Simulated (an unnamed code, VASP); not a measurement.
## SiS2 (Ibam) in two plane-wave programs

Wanted: the spread between two codes on one cell, functional and k mesh. The cell is taken from a series of runs on this material, whose earlier steps may have relaxed, scaled, displaced or heated it; both programs get it as it stands.

Main program and level: unnamed code; plane waves, with VASP 6.6.1 beside it; PBE0 form with 10 % exact exchange.

## (1) Starting point

It takes space group Ibam (No. 72, orthorhombic). Conventional cell: a = 6.411 Å, b = 11.080 Å, c = 5.593 Å, α = 90.00°, β = 90.00°, γ = 90.00°. Si has 4 S at 2.15 Å nearest. S has 2 Si at 2.15 Å nearest. Farther neighbours and most contacts between anions are not listed.

## (2) the unnamed code: single point, PBE0 form with 10 % exact exchange

The unnamed code runs on its PAW soft_1 files.

A single point takes one fixed geometry, so differences don't come from the geometry; what else differs is listed under the comparison.

File input.yaml:

```yaml
crystal:
  lattice:
    - [-3.20565436, 5.54023632, 2.7962572]
    - [3.20565436, -5.54023632, 2.7962572]
    - [3.20565436, 5.54023632, -2.7962572]
  atoms:
    - { symbol: Si, position: [0.75, 0.75, 0.0] }
    - { symbol: Si, position: [0.25, 0.25, 0.0] }
    - { symbol: S, position: [0.89603425, 0.81967975, 0.715714] }
    - { symbol: S, position: [0.10396575, 0.18032025, 0.284286] }
    - { symbol: S, position: [0.60396575, 0.31967975, 0.9236455] }
    - { symbol: S, position: [0.39603425, 0.68032025, 0.0763545] }
basis:
  ecutwfc: 420.0
  ecutrho_ratio: 4
  xc_grid: 2
  fft_grid_basis: typed
  precision: f64
kpoints:
  mp_grid: { grid: [2, 3, 2] }
  band_path: { path: [VBM, CBM], npoints: 1 }
hamiltonian:
  xc: { preset: pbe0, exx: 0.1 }
  pseudopotentials:
    kind: paw
    paw: { folder: soft_1, Si: "soft_1/Si.paw", S: "soft_1/S.paw" }
scf:
  max_iter: 60
  occupations: { method: fermi_dirac, width: 0.01 }
output:
  forces: true
checkpoint:
  write: "../host.a10.run"
  compress: false
  write_wavefunctions: true
  write_every: 100000
```

Run with:

```sh
> dft run input.yaml --threads 8 --pin off --max-ram 17899MiB --backend cpu --events-out ev --progress --plain --runs-dir out
```

Numbers of over 12 decimals in the logs are rounded to 6 here.

The program printed:

```text
Warning: crystal.symmetry: narrowed to the stabiliser of the k-point mesh — unitary ops 8 → 2; excluded 6 operations that carry a point of the 2×3×2 mesh (shift [0, 0, 0]) off the mesh (the run samples exactly the mesh kpoints.mp_grid names, as under crystal.symmetry.detect: false, and its converged state has the mesh's symmetry, not the crystal's; ε∞, the Born charges and the force constants of a linear response (`dielectric:` by the response, `phonons.method: dfpt`) are averaged over those of the crystal's operations that the state keeps within a tolerance, where `mesh_tensors`, `unaveraged_element` or `gamma_mean_max_change_ev_ang2` stands beside them; [rest of the remark cut]
Engine: dft, aarch64-unknown-linux-gnu
Pseudopotentials: kind: paw
Pseudopotential: Si, paw, valence charge 4, recommended cutoff 420 eV (normal), soft_1/Si.paw
Pseudopotential: S, paw, valence charge 6, recommended cutoff 420 eV (normal), soft_1/S.paw
Functional definition: unnamed
  parameter a_1 = 0.1
  exchange = (1 - a_1)*pbe_x + a_1*exact_x
  correlation = pbe_c
Crystal: 6 atoms, lattice volume = 198.647 Å³
Basis set: ecut = 420 eV, 3909 PW (Γ), exchange–correlation on 96×96×96 points (8 copies of the dense FFT grid, shifted against one another)
Bands: 22, of which v1, the nominal top of the filled ones, is band 16 counted from 1 (15 counted from 0)
Symmetry: 2 space group operations
k-points: 8 of 12
Non-local potential: Si, projectors of the file, l = 0: 2, l = 1: 2, l = 2: 1
Non-local potential: S, projectors of the file, l = 0: 2, l = 1: 2, l = 2: 1
PAW form: soft (Blöchl's): semilocal exchange-correlation on the pseudo side does not see the compensation charge
PAW frozen core: Si, regenerated for the run's functional, and the local potential with it (the file was generated under x = pbe(κ = 0.804, μ = 0.219515), c = pbe(β = 0.066725))
PAW frozen core: S, regenerated for the run's functional, and the local potential with it (the file was generated under x = pbe(κ = 0.804, μ = 0.219515), c = pbe(β = 0.066725))
PAW one-centre angular grid: Si, 110 points (default); XC on 64 Gauss nodes
PAW one-centre angular grid: S, 110 points (default); XC on 64 Gauss nodes
Initial density: superposition of atomic densities (chi_scale 0.1, normalization cell, long waves kept (reshape's long-wave potential 0.04 eV rms))
Initial wavefunctions: pseudopotential atomic-orbital guess
Functional: x = pbe(κ = 0.804, μ = 0.219515), c = pbe(β = 0.066725), warm-up for x = 0.9 pbe(κ = 0.804, μ = 0.219515) + 0.1 exact, c = pbe(β = 0.066725)
SCF iter   1: F=—  HF=-4884.897184 eV  |F-HF|=—  |Δ(HF+E_count)|=         —  Δρ=3.60e-2  dr2=3.25e0  ethr=1.00e-1  ⟨swp⟩=4.9  Hψ=602  notcnv=0
preconditioner: auto → none  [insulator: Δε(μ)=3.619 eV  Ē_g=10.363 eV  σ=0.010 eV  W_gap=1.00  n_scr=28 (ndim 8)  ℏωp=14.9 eV  f_vac=0.128  D(μ)=0.00/eV (n_scr^D=0)]
SCF iter   2: F=—  HF=-4883.996212 eV  |F-HF|=—  |Δ(HF+E_count)|=   9.01e-1  Δρ=1.39e-2  dr2=3.37e-1  ethr=1.02e-2  ⟨swp⟩=4.6  Hψ=510  notcnv=0  defer=2
SCF iter   3: F=—  HF=-4883.962895 eV  |F-HF|=—  |Δ(HF+E_count)|=   3.33e-2  Δρ=7.07e-3  dr2=8.37e-2  ethr=1.05e-3  ⟨swp⟩=4.4  Hψ=496  notcnv=0  defer=3
SCF iter   4: F=—  HF=-4883.951003 eV  |F-HF|=—  |Δ(HF+E_count)|=   1.19e-2  Δρ=2.17e-3  dr2=9.21e-3  ethr=2.61e-4  ⟨swp⟩=4.4  Hψ=483  notcnv=0  defer=3
iter 5 solved again at ethr=3.55e-7 eV; its pass at ethr=2.88e-5 eV (dr2=1.14e-4 eV) is discarded
SCF iter   5: F=-4883.950114 eV  HF=-4883.950102 eV  |F-HF|=1.27e-5  |Δ(HF+E_count)|=   9.01e-4  Δρ=2.21e-4  dr2=6.50e-5  ethr=3.55e-7  ⟨swp⟩=5.4  Hψ=971  notcnv=0  defer=6
eigensolver tolerance schedule: the retry pair's looser diagonalisation over-reported the residual by 0.75 of it (diagonalisation noise at 0.76 of the residual, at the tolerance the schedule requests for it); recorded, not acted on — ethr = c·dr2/N_el stays at c = 1.0e-1
SCF 1 stopped early in 5 iterations: F = -4883.950114 eV  dr2 = 6.50e-5
  greatest PAW one-centre occupation: 0.863 electrons in one spin orbital (limit 2), on the S atom at site 5 (counted from 0), in its partial waves of l = 0
Initial density: handed on by an earlier stage of this run
Initial wavefunctions: those handed on with the density
Functional: x = 0.9 pbe(κ = 0.804, μ = 0.219515) + 0.1 exact, c = pbe(β = 0.066725)
Frozen-core exchange: fock
SCF iter   1: F=—  HF=-4885.682878 eV  |F-HF|=—  |Δ(HF+E_count)|=         —  Δρ=1.44e-3  dr2=5.74e-3  ethr=2.03e-6  ⟨swp⟩=11.6  Hψ=932  notcnv=0
preconditioner: auto → none  [insulator: Δε(μ)=4.052 eV  Ē_g=11.041 eV  σ=0.010 eV  W_gap=1.00  n_scr=28 (ndim 8)  ℏωp=14.9 eV  f_vac=0.201  D(μ)=0.00/eV (n_scr^D=0)]
SCF iter   2: F=—  HF=-4885.681275 eV  |F-HF|=—  |Δ(HF+E_count)|=   1.60e-3  Δρ=2.91e-4  dr2=1.95e-4  ethr=2.03e-6  ⟨swp⟩=4.4  Hψ=568  notcnv=0
SCF iter   3: F=—  HF=-4885.682320 eV  |F-HF|=—  |Δ(HF+E_count)|=   1.05e-3  Δρ=1.16e-4  dr2=1.91e-5  ethr=4.14e-7  ⟨swp⟩=4.4  Hψ=477  notcnv=0  defer=2
SCF iter   4: F=—  HF=-4885.682317 eV  |F-HF|=—  |Δ(HF+E_count)|=   3.55e-6  Δρ=1.36e-5  dr2=8.65e-7  ethr=5.71e-8  ⟨swp⟩=3.0  Hψ=332  notcnv=0  defer=1
SCF iter   5: F=-4885.682325 eV  HF=-4885.682326 eV  |F-HF|=1.54e-7  |Δ(HF+E_count)|=   9.00e-6  Δρ=1.35e-5  dr2=3.03e-7  ethr=9.41e-10  ⟨swp⟩=5.1  Hψ=625  notcnv=0  defer=2
SCF 2 stopped early in 5 iterations: F = -4885.682325 eV  dr2 = 3.03e-7
  Residual-converged pass: ⟨swp⟩=3.6  Hψ=426  notcnv=0  max |occ|·‖R‖ = 6.3e-6 eV (tolerance 6.7e-6 eV)  dr2=3.03e-7  dr2_onsite=5.59e-9  max |Δocc| = 0.0e0
  greatest PAW one-centre occupation: 0.862 electrons in one spin orbital (limit 2), on the S atom at site 5 (counted from 0), in its partial waves of l = 0
hybrid outer 1: dexx = +1.079e-3 eV, tail = 7.84e-7 eV
Frozen-core exchange: fock
SCF iter   1: F=—  HF=-4885.682324 eV  |F-HF|=—  |Δ(HF+E_count)|=         —  Δρ=3.03e-6  dr2=1.32e-8  ethr=1.22e-8  ⟨swp⟩=9.2  Hψ=501  notcnv=0
preconditioner: auto → none  [insulator: Δε(μ)=4.038 eV  Ē_g=11.039 eV  σ=0.010 eV  W_gap=1.00  n_scr=28 (ndim 8)  ℏωp=14.9 eV  f_vac=0.205  D(μ)=0.00/eV (n_scr^D=0)]
SCF iter   2: F=-4885.682324 eV  HF=-4885.682324 eV  |F-HF|=4.72e-10  |Δ(HF+E_count)|=   3.27e-9  Δρ=1.27e-6  dr2=1.36e-9  ethr=2.95e-11  ⟨swp⟩=3.9  Hψ=442  notcnv=0
SCF 3 converged in 2 iterations: F = -4885.682324 eV  dr2 = 1.36e-9
  Residual-converged pass: ⟨swp⟩=3.9  Hψ=428  notcnv=0  max |occ|·‖R‖ = 1.5e-6 eV (tolerance 1.5e-6 eV)  dr2=1.38e-9  dr2_onsite=1.23e-10  max |Δocc| = 0.0e0
hybrid outer 2: dexx = +3.046e-9 eV, tail = 2.97e-9 eV, Δε = 3.80e-4 eV (about 4.20e-5 eV left of the loop's levels), ΔF = 1.60e-4 eV/Å (tail 1.00e-4)
NSCF: frozen V_eff on 112 k-points
NSCF: frozen V_eff on 112 k-points
[...]
hybrid SCF converged: 2 outer / 7 inner (+5 warm-up), last move |dexx| = 3.05e-9 eV, tail = 2.97e-9 eV
Stability not checked: this state was not tested for a lower state beside it, because the functional holds exact exchange (a hybrid, or Hartree-Fock), whose exchange loop this test does not read (fock_operator; see scf.lower_state_search)
Free energy (F): -4885.682324 eV
Frozen-core exchange: fock
Harris-Foulkes:  -4885.682324 eV  (|F-HF|=4.72e-10)
Internal energy: -4885.682324 eV  (E = F + TS)
E sigma→0 (E₀):  -4885.682324 eV
Fermi energy:    2.059946 eV
--- Per-component energies (eV) ---
  E_band       = -174.915872
  E_kinetic    = 506.490059
  E_local      = -1257.747358  (includes V_loc(G=0)·N_el)
  E_nonlocal   = 180.386532
  E_hartree    = 441.467041
  E_xc         = -425.394672
  E_vxc        = -387.355192  (∫ρ·V_xc dr)
  E_exx        = -27.974695  (= α·E_x^exact, valence–valence)
  E_paw        = -3473.364041  (= ΣΔE_a)
  E_vpaw       = -43.675230  (= ΣTr[D̂ρ^β])
  E_aug_tail   = 0.000068  (compensation charges beyond the density's cutoff)
  E_ewald      = -829.358434
  E_core_change = -0.186823  (= ΣΔE_core)
  E_smearing   = -0.000000  (= −TS)
  E_closure    = 0.000000  (closes the sum)
  Σ components = -4885.682324   (vs F -4885.682324, Δ=9.09e-13)
--- Forces (eV/Å), atoms counted from 1 ---
  atom   1  Si     0.00136659    -0.00158741     0.00147778
  atom   2  Si    -0.00136659     0.00158741    -0.00147778
  atom   3  S      0.13822510     0.13809250    -0.00182025
  atom   4  S     -0.13822510    -0.13809250     0.00182025
  atom   5  S      0.13787048    -0.13742164    -0.00526681
  atom   6  S     -0.13787048     0.13742164     0.00526681
  max |Σ_I F_I| component: 0.00e0 eV/Å
--- Band table (eV; the first three rows and the last of 8) ---
  k-point 0: bands = [... 12 lower, -1.6081, -1.0419, -0.9916, -0.0779, 4.6841, 4.8602, 4.9517, 5.8940]
  k-point 1: bands = [... 12 lower, -1.6281, -1.4027, -1.1168, 0.0448, 4.7571, 5.4234, 5.4903, 5.6111]
  k-point 2: bands = [... 12 lower, -1.1428, -0.8994, -0.8805, -0.4400, 4.2785, 4.7095, 5.5315, 5.6553]
  k-point 7: bands = [... 12 lower, -1.5676, -1.4329, -1.1176, -0.1383, 4.1082, 5.2128, 5.3035, 5.6573]
  guard bands above this table: 2 of the run's 22 bands. The solve was not asked for them (output.publish_guard_bands: true or output.eigenvalues: true publishes all)
```

Wall time 12 min (8 threads of Arm Neoverse V2, shared host); peak memory 7.4 GiB.

## (3) VASP: single point, PBE0 form with 10 % exact exchange

The same cell, functional, mesh and smearing now go to VASP, with its own data sets.

Lines of VASP's logs that name or quote its potential files are left out.

The run reads the wave functions of an earlier VASP run, which isn't shown here.

File INCAR:

```
SYSTEM = SiS2
PREC = Accurate
ENCUT = 400
EDIFF = 1E-06
NELM = 100
ISMEAR = -1
SIGMA = 0.01
LREAL = .FALSE.
ALGO = Normal
LHFCALC = .TRUE.
AEXX = 0.1
GGA = PE
LASPH = .TRUE.
NBANDS = 22
PRECFOCK = Fast
LORBIT = 11
LWAVE = .FALSE.
LCHARG = .FALSE.
NCORE = 8
ISIF = 2
```

File POSCAR:

```
SiS2
1.0
   -3.2056543600      5.5402363200      2.7962572000
    3.2056543600     -5.5402363200      2.7962572000
    3.2056543600      5.5402363200     -2.7962572000
Si S
2 4
Direct
    0.7500000000      0.7500000000      0.0000000000
    0.2500000000      0.2500000000      0.0000000000
    0.8960342500      0.8196797500      0.7157140000
    0.1039657500      0.1803202500      0.2842860000
    0.6039657500      0.3196797500      0.9236455000
    0.3960342500      0.6803202500      0.0763545000
```

File KPOINTS:

```
Automatic mesh
0
Gamma
2 3 2
0 0 0
```

The projector-augmented-wave data sets are Si and S (PBE family, release 64).

Run with:

```sh
> mpirun -np 8 vasp_std
```

The program printed:

```text
[banner, memory and clock lines left out]
running    8 mpi-ranks, on    1 nodes
 distrk:  each k-point on    8 cores,    1 groups
 distr:  one band on    8 cores,    1 groups

 POSCAR found type information on POSCAR SiS
 POSCAR found :  2 types and       6 ions
|                                                                             |
|           W    W    AA    RRRRR   N    N  II  N    N   GGGG   !!!           |
|           W    W   A  A   R    R  NN   N  II  NN   N  G    G  !!!           |
|           W    W  A    A  R    R  N N  N  II  N N  N  G       !!!           |
|           W WW W  AAAAAA  RRRRR   N  N N  II  N  N N  G  GGG   !            |
|           WW  WW  A    A  R   R   N   NN  II  N   NN  G    G                |
|           W    W  A    A  R    R  N    N  II  N    N   GGGG   !!!           |
|                                                                             |
|     For optimal performance we recommend to set                             |
|       NCORE = 2 up to number-of-cores-per-socket                            |
|     NCORE specifies how many cores store one orbital (NPAR=cpu/NCORE).      |
|     This setting can greatly improve the performance of VASP for DFT.       |
|     The default, NCORE=1 might be grossly inefficient on modern             |
|     multi-core architectures or massively parallel machines. Do your        |
|     Unfortunately you need to use the default for GW and RPA                |
|     calculations (for HF NCORE is supported but not extensively tested      |
|     yet).                                                                   |
|                                                                             |

 LDA part: xc-table for (Slater+PW92), standard interpolation
|                                                                             |
|           W    W    AA    RRRRR   N    N  II  N    N   GGGG   !!!           |
|           W    W   A  A   R    R  NN   N  II  NN   N  G    G  !!!           |
|           W    W  A    A  R    R  N N  N  II  N N  N  G       !!!           |
|           W WW W  AAAAAA  RRRRR   N  N N  II  N  N N  G  GGG   !            |
|           WW  WW  A    A  R   R   N   NN  II  N   NN  G    G                |
|           W    W  A    A  R    R  N    N  II  N    N   GGGG   !!!           |
|                                                                             |
|     Your reciprocal lattice and k-lattice belong to different lattice       |
|     classes:                                                                |
|                                                                             |
|        The reciprocal lattice is face-centered orthorhombic,                |
|        whereas your k-lattice is triclinic.                                 |
|                                                                             |
|     Results are often still useful ...                                      |
|                                                                             |

 found WAVECAR, reading the header
 POSCAR, INCAR and KPOINTS ok, starting setup
 FFT: planning ... GRIDC
 FFT: planning ... GRID_SOFT
 FFT: planning ... GRID
 reading WAVECAR
 the WAVECAR file was read successfully
 initial charge from wavefunction
 entering main loop
       N       E                     dE             d eps       ncg     rms          rms(c)
DAV:   1    -0.353172547286E+02   -0.35317E+02   -0.12514E-01   406   0.203E+00    0.160E+00
DAV:   2    -0.353179944572E+02   -0.73973E-03   -0.96444E-03   456   0.545E-01    0.108E+00
DAV:   3    -0.353177974220E+02    0.19704E-03   -0.69366E-04   456   0.136E-01    0.656E-01
DAV:   4    -0.353177479975E+02    0.49424E-04   -0.72774E-05   456   0.476E-02    0.383E-01
DAV:   5    -0.353177264973E+02    0.21500E-04   -0.79661E-06   448   0.176E-02    0.222E-01
DAV:   6    -0.353177193482E+02    0.71492E-05   -0.43312E-06   448   0.119E-02    0.127E-01
DAV:   7    -0.353177171207E+02    0.22274E-05   -0.90352E-07   320   0.589E-03    0.744E-02
DAV:   8    -0.353177164023E+02    0.71844E-06   -0.46416E-07   284   0.446E-03
   1 F= -.35317716E+02 E0= -.35317716E+02  d E =-.289473E-11
```

[end of part 1 of 2]

[Lines on the potential files, build, host, timing and source positions are cut from VASP's logs without a mark.]

[Logs are printed without paths, hosts, clocks, repeated set-up lines and the standing remarks that a program may print on its own settings, such as how far it seeks lower states.]

[Hosts, paths, dates, database ids (printed as entryN), source tags and the programs' standing remarks are cut or masked in the printed files.]

[VASP runs that did not converge can be left out without a line of their own.]
